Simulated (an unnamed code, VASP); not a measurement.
# GeSe (GeSe monolayer (from Pnma)) in two plane-wave programs

Wanted: the spread between two codes on one cell, functional and k mesh. Of the first pair: The structure shown is the start of the unnamed-code relaxation below; VASP solves that cell, so the two are compared at the walk's first step.

Calculated with the unnamed code; plane waves, with VASP 6.6.1 beside it; PBEsol.

## Step 1: The structure

The cell holds 4 atoms: 2 Ge and 2 Se. Cell: a = 4.380 Å, b = 3.820 Å, c = 29.368 Å, α = 90.0°, β = 90.0°, γ = 90.0°. Vacuum lies along c. The height across the vacuum is the one that the program set for its solve, not the one typed.

## Step 2: unnamed code: relaxation, PBEsol

The unnamed code runs on its default PAW (the set named soft_2) files.

The two programs are compared at the cell with which this relaxation starts, whose forces are those of its first step.

File input.yaml:

```yaml
crystal:
  lattice:
    - [4.38, 0.0, 0.0]
    - [0.0, 3.82, 0.0]
    - [0.0, 0.0, 26.78382]
  atoms:
    - { symbol: Ge, position: [0.0, 0.0, 0.4480317] }
    - { symbol: Ge, position: [0.5, 0.5, 0.5519683] }
    - { symbol: Se, position: [0.891, 1.0, 0.5410912] }
    - { symbol: Se, position: [0.391, 0.5, 0.4589088] }
  periodic: [true, true, false]
basis:
  ecutwfc: 420
  xc_grid: 2
hamiltonian:
  xc: pbesol
kpoints:
  mp_grid: { grid: [8, 9, 1] }
scf:
  occupations: { method: fermi_dirac, width: 0.02 }
  max_iter: 100
relax:
  f_tol: 0.005
  max_steps: 60
  cell: {}
output:
  forces: true
checkpoint:
  write: "../cell.run"
  compress: false
  write_wavefunctions: false
  write_every: 100000
```

Started as:

```sh
dft run input.yaml --threads 4 --pin off --max-ram 10362MiB --backend cpu --events-out ev --progress --plain --runs-dir out
```

Numbers of over 12 decimals in the logs are rounded to 6 here.

The program printed:

```text
Warning: crystal.periodic: the lattice vector that does not repeat stood 0.000° off the slab's normal, 26.784 Å along it as the deck builds it. The run solves the slab on a vector along the normal, 29.368 Å long, with every atom where it was (on the deck's vector they left 24.00 Å outside them, and the widest stretch free of ions among them is 2.20 Å). A fractional position that the run reports is one of the run's ce [...]
crystal.periodic: the lattice vector that does not repeat stood 0.000° off the slab's normal, 26.784 Å along it as the deck builds it. The run solves the slab on a vector along the normal, 29.368 Å long, with every atom where it was (on the deck's vector they left 24.00 Å outside them, and the widest stretch free of ions among them is 2.20 Å). A fractional position that the run reports is one of the run's cell, which [...]
Engine: dft, x86_64-unknown-linux-gnu
Pseudopotentials: kind: paw
Pseudopotential: Ge, paw, valence charge 14, recommended cutoff 420 eV (normal), Ge.paw
Pseudopotential: Se, paw, valence charge 16, recommended cutoff 420 eV (normal), Se.paw
Functional definition: PBEsol
  exchange = pbesol_x
  correlation = pbesol_c
Crystal: 4 atoms, lattice volume = 491.368 Å³
Basis set: ecut = 420 eV, 9685 PW (Γ), exchange–correlation on 60×54×400 points (8 copies of the dense FFT grid, shifted against one another)
Bands: 36, of which v1, the nominal top of the filled ones, is band 30 counted from 1 (29 counted from 0)
Symmetry: 4 space group operations
Space group: Pmn21 (ITA 31), of the structure as read, at distance tolerance 7.9e-5 Å
k-points: 25 of 72 (time reversal used)
Non-local potential: Ge, projectors of the file, l = 0: 2, l = 1: 2, l = 2: 3, l = 3: 1
Non-local potential: Se, projectors of the file, l = 0: 2, l = 1: 2, l = 2: 3, l = 3: 1
PAW form: soft (Blöchl's): semilocal exchange-correlation on the pseudo side does not see the compensation charge
PAW frozen core: Ge, regenerated for the run's functional, and the local potential with it (the file was generated under x = pbe(κ = 0.804, μ = 0.219515), c = pbe(β = 0.066725))
PAW frozen core: Se, regenerated for the run's functional, and the local potential with it (the file was generated under x = pbe(κ = 0.804, μ = 0.219515), c = pbe(β = 0.066725))
PAW one-centre angular grid: Ge, 590 points (default); XC on 64 Gauss nodes
PAW one-centre angular grid: Se, 590 points (default); XC on 64 Gauss nodes
Initial density: superposition of atomic densities (neutral atoms: chi_scale 0, normalization atom), corrected by the library's trained network
Initial wavefunctions: pseudopotential atomic-orbital guess
Functional: x = pbesol(κ = 0.804, μ = 0.123457), c = pbesol(β = 0.046)
SCF iter   1: F=—  HF=-19355.948997 eV  |F-HF|=—  |Δ(HF+E_count)|=         —  Δρ=1.12e-3  dr2=1.22e-2  ethr=1.77e-3  ⟨swp⟩=11.5  Hψ=4670  notcnv=0
[...]
iter 1 solved again at ethr=1.01e-5 eV; its pass at ethr=3.10e-3 eV (dr2=6.04e-3 eV) is discarded
SCF iter   1: F=—  HF=-19356.055026 eV  |F-HF|=—  |Δ(HF+E_count)|=         —  Δρ=1.15e-3  dr2=6.24e-3  ethr=1.01e-5  ⟨swp⟩=3.0  Hψ=5814  notcnv=0
preconditioner: auto → Resta (q_TF=auto, 1.933 Å⁻¹)  ε∞=1.7  [insulator: Δε(μ)=0.937 eV  Ē_g=9.049 eV  σ=0.020 eV  W_gap=1.00  n_scr=62 (ndim 8)  ℏωp=7.6 eV  f_vac=0.778  D(μ)=0.00/eV (n_scr^D=0)  ε∞_Penn≈1.7  vacuum switching on, ρ_ref=5.9e-3 e/Å³]
SCF iter   2: F=—  HF=-19356.053790 eV  |F-HF|=—  |Δ(HF+E_count)|=   1.24e-3  Δρ=5.26e-4  dr2=9.68e-4  ethr=1.01e-5  ⟨swp⟩=2.0  Hψ=1204  notcnv=0
SCF iter   3: F=—  HF=-19356.053766 eV  |F-HF|=—  |Δ(HF+E_count)|=   2.45e-5  Δρ=1.58e-4  dr2=1.17e-4  ethr=1.61e-6  ⟨swp⟩=3.5  Hψ=2058  notcnv=0
SCF iter   4: F=—  HF=-19356.053652 eV  |F-HF|=—  |Δ(HF+E_count)|=   1.13e-4  Δρ=4.66e-5  dr2=6.79e-6  ethr=1.95e-7  ⟨swp⟩=2.2  Hψ=1661  notcnv=0
SCF iter   5: F=—  HF=-19356.053654 eV  |F-HF|=—  |Δ(HF+E_count)|=   2.06e-6  Δρ=9.45e-6  dr2=6.43e-7  ethr=1.13e-8  ⟨swp⟩=4.0  Hψ=1886  notcnv=0
SCF iter   6: F=-19356.053655 eV  HF=-19356.053654 eV  |F-HF|=2.60e-8  |Δ(HF+E_count)|=   6.99e-8  Δρ=3.27e-6  dr2=7.18e-8  ethr=4.07e-10  ⟨swp⟩=7.0  Hψ=3926  notcnv=0
SCF 6 converged in 6 iterations: F = -19356.053655 eV  dr2 = 7.18e-8
relax step   6: F+E_penalty+E_count = -19356.05365452 eV  Δ(F+E_penalty+E_count) = -4.418e-3 eV  max|allowed force component| = 5.897e-2 eV/Å  Δτ_max = 0.0380 Å  P = -0.324 N/m  Ω = 474.075 Å³  energy of the carried Pulay correction = +4.220e-4 eV  fix = [c, alpha, beta]  reactions: c +0.000 N/m  (6 SCF iters, dr2 threshold 2.44e-7 eV, accepted)
[...]
relax step   7: F+E_penalty+E_count = -19356.05612697 eV  Δ(F+E_penalty+E_count) = -2.472e-3 eV  max|allowed force component| = 1.609e-2 eV/Å  Δτ_max = 0.0182 Å  P = +0.013 N/m  Ω = 470.427 Å³  energy of the carried Pulay correction = +5.130e-4 eV  fix = [c, alpha, beta]  reactions: c +0.000 N/m  (5 SCF iters, dr2 threshold 2.92e-7 eV, accepted)
[...]
relax step   8: F+E_penalty+E_count = -19356.05638991 eV  Δ(F+E_penalty+E_count) = -2.629e-4 eV  max|allowed force component| = 1.872e-3 eV/Å  Δτ_max = 0.0087 Å  P = -0.002 N/m  Ω = 471.293 Å³  energy of the carried Pulay correction = +4.913e-4 eV  fix = [c, alpha, beta]  reactions: c +0.000 N/m  (5 SCF iters, dr2 threshold 1.62e-8 eV, accepted)
[...]
relax step   9: F+E_penalty+E_count = -19356.05586366 eV  Δ(F+E_penalty+E_count) = +5.262e-4 eV  max|allowed force component| = 1.931e-3 eV/Å  Δτ_max = 0.0000 Å  P = -0.002 N/m  Ω = 471.293 Å³  fix = [c, alpha, beta]  reactions: c +0.000 N/m  stress off target by 1.45e-2 N/m on what of the cell is left free  SCF on the basis re-selected at this cell (its energy is not comparable with the rows above)  (7 SCF iters)
basis re-selected at this cell: Δ(F+E_penalty+E_count) = +5.262e-4 eV, ΔP = +0.001 N/m vs the last step (what re-selecting the basis moved, of the pressure what is left beyond the Pulay correction that the steps carried, after the strain that the cell walked since its last selection, with what the two solves' SCF thresholds leave and, on support functions, any second-order correction that the steps lacked; it is no m [...]
SCF converged after 7 iterations
Free energy (F): -19356.055864 eV
Harris-Foulkes:  -19356.055864 eV  (|F-HF|=1.12e-9)
Internal energy: -19356.055864 eV  (E = F + TS)
E sigma→0 (E₀):  -19356.055864 eV
Fermi energy:    -3.856376 eV
--- Per-component energies (eV) ---
  E_band       = -1828.852387
  E_kinetic    = 455.906272
  E_local      = -127254.227275  (includes V_loc(G=0)·N_el)
  E_nonlocal   = -353.857367
  E_hartree    = 62909.638011
  E_xc         = -355.801919
  E_vxc        = -324.066793  (∫ρ·V_xc dr)
  E_paw        = -7683.562491  (= ΣΔE_a)
  E_vpaw       = -171.882260  (= ΣTr[D̂ρ^β])
  E_aug_tail   = -0.000569  (compensation charges beyond the density's cutoff)
  E_ewald      = 52921.996701
  E_core_change = 3.852773  (= ΣΔE_core)
  E_smearing   = -0.000000  (= −TS)
  E_closure    = -0.000000  (closes the sum)
  Σ components = -19356.055864   (vs F -19356.055864, Δ=0.00e0)
--- Forces (eV/Å), atoms counted from 1 ---
  atom   1  Ge    -0.00005722    -0.00000000    -0.00193064
  atom   2  Ge    -0.00005722    -0.00000000     0.00193064
  atom   3  Se     0.00005708     0.00000000     0.00124507
  atom   4  Se     0.00005708     0.00000000    -0.00124507
  max |Σ_I F_I| component: 2.63e-7 eV/Å
--- 2D stress c σ (N/m, compression-positive) ---
        0.011108       0.000000       0.000000
        0.000000      -0.014502       0.000000
        0.000000       0.000000       0.000000
  P = ½ c Tr σ = -0.0017 N/m
--- Relaxed structure (8 steps of the walk, 8 accepted, 1 SCFs on fresh bases) ---
  F+E_penalty+E_count = -19356.05586366 eV   max|allowed force component| = 1.931e-3 eV/Å   (the final SCF, on the basis selected at the relaxed cell)
  cell:  # Å, volume = 471.2928 Å³
    - [4.070724, 0.0, 0.0]
    - [0.0, 3.942304, 0.0]
    - [0.0, 0.0, 29.367638371624]
  atoms:
    - { symbol: Ge, position: [-0.024011, 0, 0.416125] }
    - { symbol: Ge, position: [0.475989, 0.5, 0.495893] }
    - { symbol: Se, position: [0.915011, 1.0, 0.500922] }
    - { symbol: Se, position: [0.415011, 0.5, 0.411096] }
```

It took 37 s on 4 threads of Intel Xeon 6975P-C (Granite Rapids), shared host; peak memory 1 GiB.

The column dr2 measures how far the density is from self-consistency, as an energy; F and HF (Harris–Foulkes) agree once it is small.

## Step 3: VASP: single point, PBEsol, start cell, pair 1

The same cell, functional, mesh and smearing now go to VASP, with its own data sets.

Lines of VASP's logs that name or quote its potential files are left out.

File INCAR:

```
SYSTEM = GeSe
PREC = Accurate
ENCUT = 410
EDIFF = 1E-06
NELM = 120
ISMEAR = -1
SIGMA = 0.02
LREAL = .FALSE.
ALGO = Normal
GGA = PS
NBANDS = 26
LORBIT = 11
LWAVE = .FALSE.
LCHARG = .FALSE.
ISIF = 2
LDIPOL = .TRUE.
IDIPOL = 3
DIPOL = 0.5 0.5 0.456
LVHAR = .TRUE.
LASPH = .TRUE.
GGA_COMPAT = .FALSE.
EFERMI = MIDGAP
NELMDL = -8
KPAR = 2
```

File POSCAR:

```
GeSe
1.0
    4.3800000000      0.0000000000      0.0000000000
    0.0000000000      3.8200000000      0.0000000000
    0.0000000000      0.0000000000     29.3676380000
Ge Se
2 2
Direct
    0.0000000000      0.0000000000      0.4086130454
    0.5000000000      0.5000000000      0.5034051428
    0.8910000000      0.0000000000      0.4934850055
    0.3910000000      0.5000000000      0.4185331827
```

File KPOINTS:

```
Automatic mesh
0
Gamma
8 9 1
0 0 0
```

The projector-augmented-wave data sets are Ge_d and Se (PBE family, release 64).

Started as:

```sh
mpirun -np 2 vasp_std
```

The program printed:

```text
[banner, memory and clock lines left out]
running    2 mpi-ranks, on    1 nodes
 distrk:  each k-point on    1 cores,    2 groups
 distr:  one band on    1 cores,    1 groups

 POSCAR found type information on POSCAR GeSe
 POSCAR found :  2 types and       4 ions
|                                                                             |
|               ----> ADVICE to this user running VASP <----                  |
|                                                                             |
|     You enforced a specific xc type in the INCAR file but a different       |
|     [... a line on the potential file left out ...]
|     I HOPE YOU KNOW WHAT YOU ARE DOING!                                     |
|                                                                             |

 LDA part: xc-table for (Slater+PW92), standard interpolation
 POSCAR, INCAR and KPOINTS ok, starting setup
 FFT: planning ... GRIDC
 FFT: planning ... GRID_SOFT
 FFT: planning ... GRID
 WAVECAR not read
 entering main loop
       N       E                     dE             d eps       ncg     rms          rms(c)
DAV:   1     0.268541133263E+03    0.26854E+03   -0.16228E+04  1500   0.127E+03
DAV:   2     0.212579487470E+02   -0.24728E+03   -0.24247E+03  1768   0.264E+02
DAV:   3    -0.171039893795E+02   -0.38362E+02   -0.38169E+02  1978   0.123E+02
DAV:   4    -0.183324967084E+02   -0.12285E+01   -0.12254E+01  1586   0.284E+01
DAV:   5    -0.183760950648E+02   -0.43598E-01   -0.43574E-01  1998   0.511E+00
DAV:   6    -0.183766891498E+02   -0.59408E-03   -0.59398E-03  1902   0.506E-01
DAV:   7    -0.183767146764E+02   -0.25527E-04   -0.25526E-04  1988   0.892E-02
DAV:   8    -0.183767151572E+02   -0.48072E-06   -0.48079E-06  1584   0.127E-02    0.479E+00
DAV:   9    -0.181426217810E+02    0.23409E+00   -0.57553E-01  1774   0.445E+00    0.296E+00
DAV:  10    -0.181069793821E+02    0.35642E-01   -0.16274E-01  1806   0.191E+00    0.616E-01
DAV:  11    -0.181004768186E+02    0.65026E-02   -0.21606E-02  1652   0.101E+00    0.165E-01
DAV:  12    -0.180984499045E+02    0.20269E-02   -0.38554E-03  1594   0.375E-01    0.811E-02
DAV:  13    -0.180983044227E+02    0.14548E-03   -0.45975E-04  1760   0.104E-01    0.477E-02
DAV:  14    -0.180979704959E+02    0.33393E-03   -0.11777E-03  1734   0.112E-01    0.262E-02
[...]
DAV:  19    -0.180988168127E+02   -0.94289E-04   -0.47516E-06  1348   0.774E-03    0.172E-03
DAV:  20    -0.180988676495E+02   -0.50837E-04   -0.18622E-06  1178   0.429E-03    0.104E-03
DAV:  21    -0.180989068620E+02   -0.39213E-04   -0.26455E-06  1262   0.403E-03    0.583E-04
DAV:  22    -0.180989105446E+02   -0.36826E-05   -0.46570E-08  1266   0.116E-03    0.474E-04
DAV:  23    -0.180989205767E+02   -0.10032E-04   -0.32341E-07  1084   0.191E-03    0.172E-04
DAV:  24    -0.180989218378E+02   -0.12611E-05   -0.25475E-08  1186   0.739E-04    0.121E-04
DAV:  25    -0.180989228650E+02   -0.10273E-05   -0.58456E-09   908   0.584E-04    0.432E-05
DAV:  26    -0.180989234991E+02   -0.63403E-06   -0.80695E-09  1006   0.398E-04
   1 F= -.18098923E+02 E0= -.18098923E+02  d E =-.318705E-13
```

(Part 1 of 2 ends here.)

[Lines on the potential files, build, host, timing and source positions are cut from VASP's logs without a mark.]

[Logs are printed without paths, hosts, clocks, repeated set-up lines and the standing remarks that a program may print on its own settings, such as how far it seeks lower states.]

[Hosts, paths, dates, database ids (printed as entryN), source tags and the programs' standing remarks are cut or masked in the printed files.]

[VASP runs that did not converge can be left out without a line of their own.]
